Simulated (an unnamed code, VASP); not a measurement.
# Cross-check of CaMn2P2 between VASP and the unnamed code

One calculation is typed for both programs; each brings its own data sets. How far apart do they land? The structure shown comes from an earlier run, which isn't shown and may have moved the atoms alone.

Main program and level: unnamed code; plane waves, with VASP 6.6.1 beside it; LDA.

## 1. The starting structure

It takes space group P-3m1 (No. 164, trigonal). The conventional cell has a = 3.674 Å, b = 3.674 Å, c = 6.563 Å, α = 90.00°, β = 90.00°, γ = 120.00°. Nearest to Ca lie 6 P at 2.85 Å. Nearest to Mn lie 4 P at 2.17 to 2.20 Å. Nearest to P lie 4 Mn at 2.17 to 2.20 Å and 3 Ca at 2.85 Å. Farther neighbours are not listed.

## 2. The unnamed code: elastic constants, LDA

The unnamed code runs on its default PAW (the set named soft_2) files.

Elastic constants are differences of stresses under small strains, so they test the stress and the mesh.

Input file input.yaml:

```yaml
crystal:
  lattice:
    - [3.674061305, 0.0, 0.0]
    - [-1.8370306525, 3.1818304252, 0.0]
    - [0.0, 0.0, 6.5629521256]
  atoms:
    - { symbol: Ca, position: [0.0, 0.0, -1.1623e-06] }
    - { symbol: Mn, position: [0.3333333333, 0.6666666667, 0.6210255057] }
    - { symbol: Mn, position: [0.6666666667, 0.3333333333, 0.3789753153] }
    - { symbol: P, position: [0.6666666667, 0.3333333333, 0.709260072] }
    - { symbol: P, position: [0.3333333333, 0.6666666667, 0.2907402693] }
kpoints:
  mp_grid: { grid: [12, 12, 8] }
hamiltonian:
  xc: lda
scf:
  occupations: { method: methfessel_paxton, width: 0.25 }
output:
  forces: true
  stress: true
  eigenvalues: true
elastic:
  mode: relaxed_ion
  stencil: two_point
  amplitude: 0.01
```

On the command line:

```bash
dft run input.yaml --threads 4 --pin off --max-ram 16384MiB --backend cpu --events-out ev --progress --plain --runs-dir out
```

Numbers of over 12 decimals in the logs are rounded to 6 here.

The log of the run:

```text
Warning: the atoms were moved onto the symmetric positions of the space group found under crystal.symmetry.tolerance 1.0e-5 (fractional; no operation is sought that the atoms, as they stand in a round, miss by more than twice it, and no atom is moved by as much as it), and the run uses the moved positions. Before a round's move an operation carried an atom to 1.53e-5 Å from where it should land, the largest such dist [...]
Engine: dft, aarch64-unknown-linux-gnu
Pseudopotentials: kind: paw
Pseudopotential: Ca, paw, valence charge 10, recommended cutoff 420 eV (normal), Ca.paw
Pseudopotential: Mn, paw, valence charge 15, recommended cutoff 420 eV (normal), Mn.paw
Pseudopotential: P, paw, valence charge 5, recommended cutoff 420 eV (normal), P.paw
Functional definition: SPW92
  exchange = slater_x
  correlation = pw_c
Crystal: 5 atoms, lattice volume = 76.722 Å³
Basis set: ecut = 420 eV, 1533 PW (Γ)
Bands: 30, of which v1, the nominal top of the filled ones, is band 25 counted from 1 (24 counted from 0)
Symmetry: 12 space group operations
Space group: P-3m1 (ITA 164), of the structure as read, at distance tolerance 4.2e-5 Å
k-points: 131 of 1152
Non-local potential: Ca, projectors of the file, l = 0: 3, l = 1: 2, l = 2: 2
Non-local potential: Mn, projectors of the file, l = 0: 3, l = 1: 2, l = 2: 3, l = 3: 1
Non-local potential: P, projectors of the file, l = 0: 2, l = 1: 2, l = 2: 2
PAW form: soft (Blöchl's): semilocal exchange-correlation on the pseudo side does not see the compensation charge
PAW frozen core: Ca, regenerated for the run's functional, and the local potential with it (the file was generated under x = pbe(κ = 0.804, μ = 0.219515), c = pbe(β = 0.066725))
PAW frozen core: Mn, regenerated for the run's functional, and the local potential with it (the file was generated under x = pbe(κ = 0.804, μ = 0.219515), c = pbe(β = 0.066725))
PAW frozen core: P, regenerated for the run's functional, and the local potential with it (the file was generated under x = pbe(κ = 0.804, μ = 0.219515), c = pbe(β = 0.066725))
PAW one-centre angular grid: Ca, 110 points (default); XC on 64 Gauss nodes
PAW one-centre angular grid: Mn, 590 points (default); XC on 64 Gauss nodes
PAW one-centre angular grid: P, 110 points (default); XC on 64 Gauss nodes
[...]
SCF iter   6: F=—  HF=-10910.742771 eV  |F-HF|=—  |Δ(HF+E_count)|=  2.73e-11  S|Δr|=    0.00e0  Δρ=1.98e-7  dr2=1.84e-11  ethr=3.39e-13 (applied; sched 1.00e-12)  ⟨swp⟩=2.4  Hψ=13951  notcnv=0  defer=1
SCF iter   7: F=—  HF=-10910.742771 eV  |F-HF|=—  |Δ(HF+E_count)|=  5.46e-12  S|Δr|=    0.00e0  Δρ=4.81e-8  dr2=2.52e-12  ethr=3.67e-14 (applied; sched 1.00e-12)  ⟨swp⟩=2.1  Hψ=13605  notcnv=0  defer=27
SCF iter   8: F=—  HF=-10910.742771 eV  |F-HF|=—  |Δ(HF+E_count)|=  3.64e-12  S|Δr|=    0.00e0  Δρ=1.74e-8  dr2=2.28e-13  ethr=5.04e-15 (applied; sched 1.00e-12)  ⟨swp⟩=2.3  Hψ=14029  notcnv=0  defer=30
SCF iter   9: F=-10910.742771 eV  HF=-10910.742771 eV  |F-HF|=3.64e-12  |Δ(HF+E_count)|=  1.82e-12  S|Δr|=    0.00e0  Δρ=7.08e-9  dr2=4.56e-14  ethr=1.00e-12  ⟨swp⟩=4.5  Hψ=35762  notcnv=0
SCF 36 converged in 9 iterations: F = -10910.742771 eV  dr2 = 4.56e-14
relax step   3: F+E_penalty+E_count = -10910.74277111 eV  Δ(F+E_penalty+E_count) = -4.775e-7 eV  max|allowed force component| = 1.280e-4 eV/Å  Δτ_max = 0.0002 Å  (9 SCF iters, accepted)
SCF iter   1: F=—  HF=-10910.742771 eV  |F-HF|=—  |Δ(HF+E_count)|=         —  Δρ=1.68e-6  dr2=4.15e-9  ethr=7.27e-12  ⟨swp⟩=8.8  Hψ=51764  notcnv=0  defer=1
SCF iter   2: F=—  HF=-10910.742771 eV  |F-HF|=—  |Δ(HF+E_count)|=  4.97e-10  S|Δr|=    0.00e0  Δρ=7.57e-7  dr2=1.22e-9  ethr=7.27e-12  ⟨swp⟩=1.0  Hψ=12160  notcnv=0  defer=1
SCF iter   3: F=—  HF=-10910.742771 eV  |F-HF|=—  |Δ(HF+E_count)|=  2.27e-10  S|Δr|=    0.00e0  Δρ=1.68e-7  dr2=6.28e-11  ethr=2.44e-12  ⟨swp⟩=2.0  Hψ=12287  notcnv=0  defer=1
SCF iter   4: F=—  HF=-10910.742771 eV  |F-HF|=—  |Δ(HF+E_count)|=  1.27e-11  S|Δr|=    0.00e0  Δρ=6.78e-8  dr2=3.44e-12  ethr=1.26e-13 (applied; sched 1.00e-12)  ⟨swp⟩=2.0  Hψ=13076  notcnv=0  defer=1
SCF iter   5: F=—  HF=-10910.742771 eV  |F-HF|=—  |Δ(HF+E_count)|=  5.46e-12  S|Δr|=    0.00e0  Δρ=3.23e-8  dr2=7.32e-13  ethr=6.88e-15 (applied; sched 1.00e-12)  ⟨swp⟩=2.2  Hψ=14408  notcnv=0  defer=30
SCF iter   6: F=—  HF=-10910.742771 eV  |F-HF|=—  |Δ(HF+E_count)|=  3.64e-12  S|Δr|=    0.00e0  Δρ=1.28e-8  dr2=1.44e-13  ethr=1.46e-15 (applied; sched 1.00e-12)  ⟨swp⟩=2.4  Hψ=15412  notcnv=0  defer=30
SCF iter   7: F=-10910.742771 eV  HF=-10910.742771 eV  |F-HF|=0.00e0  |Δ(HF+E_count)|=    0.00e0  S|Δr|=    0.00e0  Δρ=3.55e-9  dr2=1.48e-14  ethr=1.00e-12  ⟨swp⟩=4.0  Hψ=33434  notcnv=0
SCF 37 converged in 7 iterations: F = -10910.742771 eV  dr2 = 1.48e-14
relax step   4: F+E_penalty+E_count = -10910.74277112 eV  Δ(F+E_penalty+E_count) = -1.733e-9 eV  max|allowed force component| = 1.842e-5 eV/Å  Δτ_max = 0.0000 Å  (7 SCF iters, accepted)
iter 1 solved again at ethr=1.00e-12 eV; its pass at ethr=3.10e-3 eV (dr2=4.49e-14 eV) is discarded
SCF iter   1: F=—  HF=-10910.742771 eV  |F-HF|=—  |Δ(HF+E_count)|=         —  Δρ=3.55e-9  dr2=1.47e-14  ethr=1.00e-12  ⟨swp⟩=3.0  Hψ=49314  notcnv=0
SCF iter   2: F=-10910.742771 eV  HF=-10910.742771 eV  |F-HF|=3.64e-12  |Δ(HF+E_count)|=    0.00e0  S|Δr|=    0.00e0  Δρ=2.22e-9  dr2=8.40e-15  ethr=1.00e-12  ⟨swp⟩=5.0  Hψ=37849  notcnv=0
SCF 38 converged in 2 iterations: F = -10910.742771 eV  dr2 = 8.40e-15
SCF converged after 10 iterations
Stability not checked: this state was not tested for a lower state beside it, because cold or Methfessel-Paxton smearing, or corrected tetrahedra, fill the levels in a way that the test cannot read (fill_not_monotonic; see scf.lower_state_search)
Free energy (F): -10910.744624 eV
Harris-Foulkes:  -10910.744624 eV  (|F-HF|=3.64e-12)
Internal energy: -10910.724850 eV  (E = F + TS)
E sigma→0 (E₀):  -10910.739680 eV
Entropy (-TS):   -0.019774 eV (-3.955 meV/atom)
Fermi energy:    11.982315 eV
--- Per-component energies (eV) ---
  E_band       = -585.619949
  E_kinetic    = 1053.675229
  E_local      = -6016.560985  (includes V_loc(G=0)·N_el)
  E_nonlocal   = 624.238181
  E_hartree    = 2513.020586
  E_xc         = -492.864346
  E_vxc        = -594.664338  (∫ρ·V_xc dr)
  E_paw        = -4379.823707  (= ΣΔE_a)
  E_vpaw       = -678.349187  (= ΣTr[D̂ρ^β])
  E_aug_tail   = -0.000019  (compensation charges beyond the density's cutoff)
  E_ewald      = -4213.695563
  E_core_change = 1.285775  (= ΣΔE_core)
  E_smearing   = -0.019774  (= −TS)
  E_closure    = 0.000000  (closes the sum)
  Σ components = -10910.744624   (vs F -10910.744624, Δ=0.00e0)
--- Forces (eV/Å), atoms counted from 1 ---
  atom   1  Ca    -0.00000000     0.00000000     0.00000000
  atom   2  Mn     0.00000000     0.00000000     0.00000048
  atom   3  Mn    -0.00000000    -0.00000000    -0.00000048
  atom   4  P      0.00000000     0.00000000    -0.00000034
  atom   5  P     -0.00000000    -0.00000000     0.00000034
  max |Σ_I F_I| component: 1.85e-17 eV/Å
--- Stress (GPa, compression-positive) ---
       -0.021741      -0.000000       0.000000
       -0.000000      -0.021741      -0.000000
        0.000000      -0.000000       0.009377
  P = ⅓ Tr σ = -0.0114 GPa (-0.114 kbar)
--- Band table (eV; the first three rows and the last of 131) ---
  k-point 0: bands = [... 21 lower, 10.7163, 11.6712, 12.1894, 12.1894, 14.2488, 14.2982, 14.2982, 15.5726, ... 1 higher]
  k-point 1: bands = [... 21 lower, 10.7373, 11.6795, 12.1645, 12.1645, 14.0107, 14.2859, 14.2859, 15.7327, ... 1 higher]
  k-point 2: bands = [... 21 lower, 10.7900, 11.7081, 12.1039, 12.1039, 13.5914, 14.2506, 14.2506, 15.5608, ... 1 higher]
  k-point 130: bands = [... 21 lower, 10.2772, 11.1325, 11.1325, 11.2616, 12.1050, 12.1050, 13.3371, 13.3371, ... 1 higher]
--- Elastic constants: 3 strain directions × 2 members + reference (group order 12) ---
  dense FFT box of the reference and of every strained cell: 25×25×45
  strains applied: 11, 33, 23; error gains: componentwise 1.00 (the most a stress slope's error grows in a printed constant), spectral 1.41 (1 for all six strains in a standard setting)
  reference relaxed by the batch: 4 steps; max|allowed force component| 1.35e-3 eV/Å at the deck's positions, 4.35e-7 at the last accepted step, 4.79e-7 by the solve of record
  largest displacement 8.7e-5 Å; the constants are those of the deck's cell at these positions:
  atoms:
    - { symbol: Ca, position: [0, 0, 2.381940825197397e-17] }
    - { symbol: Mn, position: [0.333333, 0.666667, 0.621012] }
    - { symbol: Mn, position: [0.666667, 0.333333, 0.378988] }
    - { symbol: P, position: [0.666667, 0.333333, 0.709255] }
    - { symbol: P, position: [0.333333, 0.666667, 0.290745] }
  C = ∂σ_k/∂η_j (tension-positive GPa; Voigt order 11 22 33 23 13 12):
       195.337    144.325     58.318    -25.326     -0.000     -0.000
       144.325    195.337     58.318     25.326     -0.000     -0.000
        58.375     58.375    208.408      0.000     -0.000     -0.000
       -25.364     25.364     -0.000     77.743      0.000     -0.000
         0.000     -0.000     -0.000      0.000     77.743    -25.364
        -0.000      0.000     -0.000     -0.000    -25.326     25.506
  reference stress σ⁰ (GPa):      0.022      0.022     -0.009      0.000     -0.000      0.000
  C* (energy form; C + prestress term) asymmetry max|C*_kj − C*_jk| = 3.744e-2 GPa — a small one proves nothing (zero by symmetry where the batch's group is 432, −43m or m−3m); a large one is finite-difference/SCF noise where every solve meets its electron count
  moduli (Voigt/Reuss/Hill, GPa): K = 124.57/122.31/123.44   G = 58.74/30.17/44.45   E = 119.07   ν = 0.339
  mechanically stable: yes (min eigenvalue of sym C = 15.23 GPa)
  strain η (Voigt 11):  stress-route row diagonal C_11 = 195.34 GPa, energy-path curvature d²(F+E_count+ΔE)/dδ²/Ω₀ = 195.35 GPa
         δ    σ_11 (GPa)             F (eV)   n_scf  n_hpsi   n_pw
    -1.000e-2      -1.9401      -10910.7400342       2   94156   1512   relax 5 steps, max|allowed force component| 1.62e-6 eV/Å
     1.000e-2       1.9666      -10910.7398514       2   94918   1533   relax 5 steps, max|allowed force component| 3.76e-6 eV/Å
  strain η (Voigt 33):  stress-route row diagonal C_33 = 208.41 GPa, energy-path curvature d²(F+E_count+ΔE)/dδ²/Ω₀ = 208.43 GPa
         δ    σ_33 (GPa)             F (eV)   n_scf  n_hpsi   n_pw
    -1.000e-2      -2.1377      -10910.7395195       2   38469   1506   relax 4 steps, max|allowed force component| 2.60e-6 eV/Å
     1.000e-2       2.0304      -10910.7397428       2   38990   1535   relax 5 steps, max|allowed force component| 2.59e-6 eV/Å
  strain η (Voigt 23):  stress-route row diagonal C_44 = 77.74 GPa, energy-path curvature d²(F+E_count+ΔE)/dδ²/Ω₀ = 77.75 GPa
         δ    σ_23 (GPa)             F (eV)   n_scf  n_hpsi   n_pw
    -1.000e-2      -0.7846      -10910.7427466       2   94448   1520   relax 4 steps, max|allowed force component| 4.22e-5 eV/Å
     1.000e-2       0.7702      -10910.7427711       2   94683   1520   relax 4 steps, max|allowed force component| 1.84e-5 eV/Å
```

Wall time 3.9 min (4 threads of Arm Neoverse V2, shared host); peak memory 0.89 GiB.

(Continued in part 2 of 2.)

[Lines on the potential files, build, host, timing and source positions are cut from VASP's logs without a mark.]

[Logs are printed without paths, hosts, clocks, repeated set-up lines and the standing remarks that a program may print on its own settings, such as how far it seeks lower states.]

[Hosts, paths, dates, database ids (printed as entryN), source tags and the programs' standing remarks are cut or masked in the printed files.]

[VASP runs that did not converge can be left out without a line of their own.]
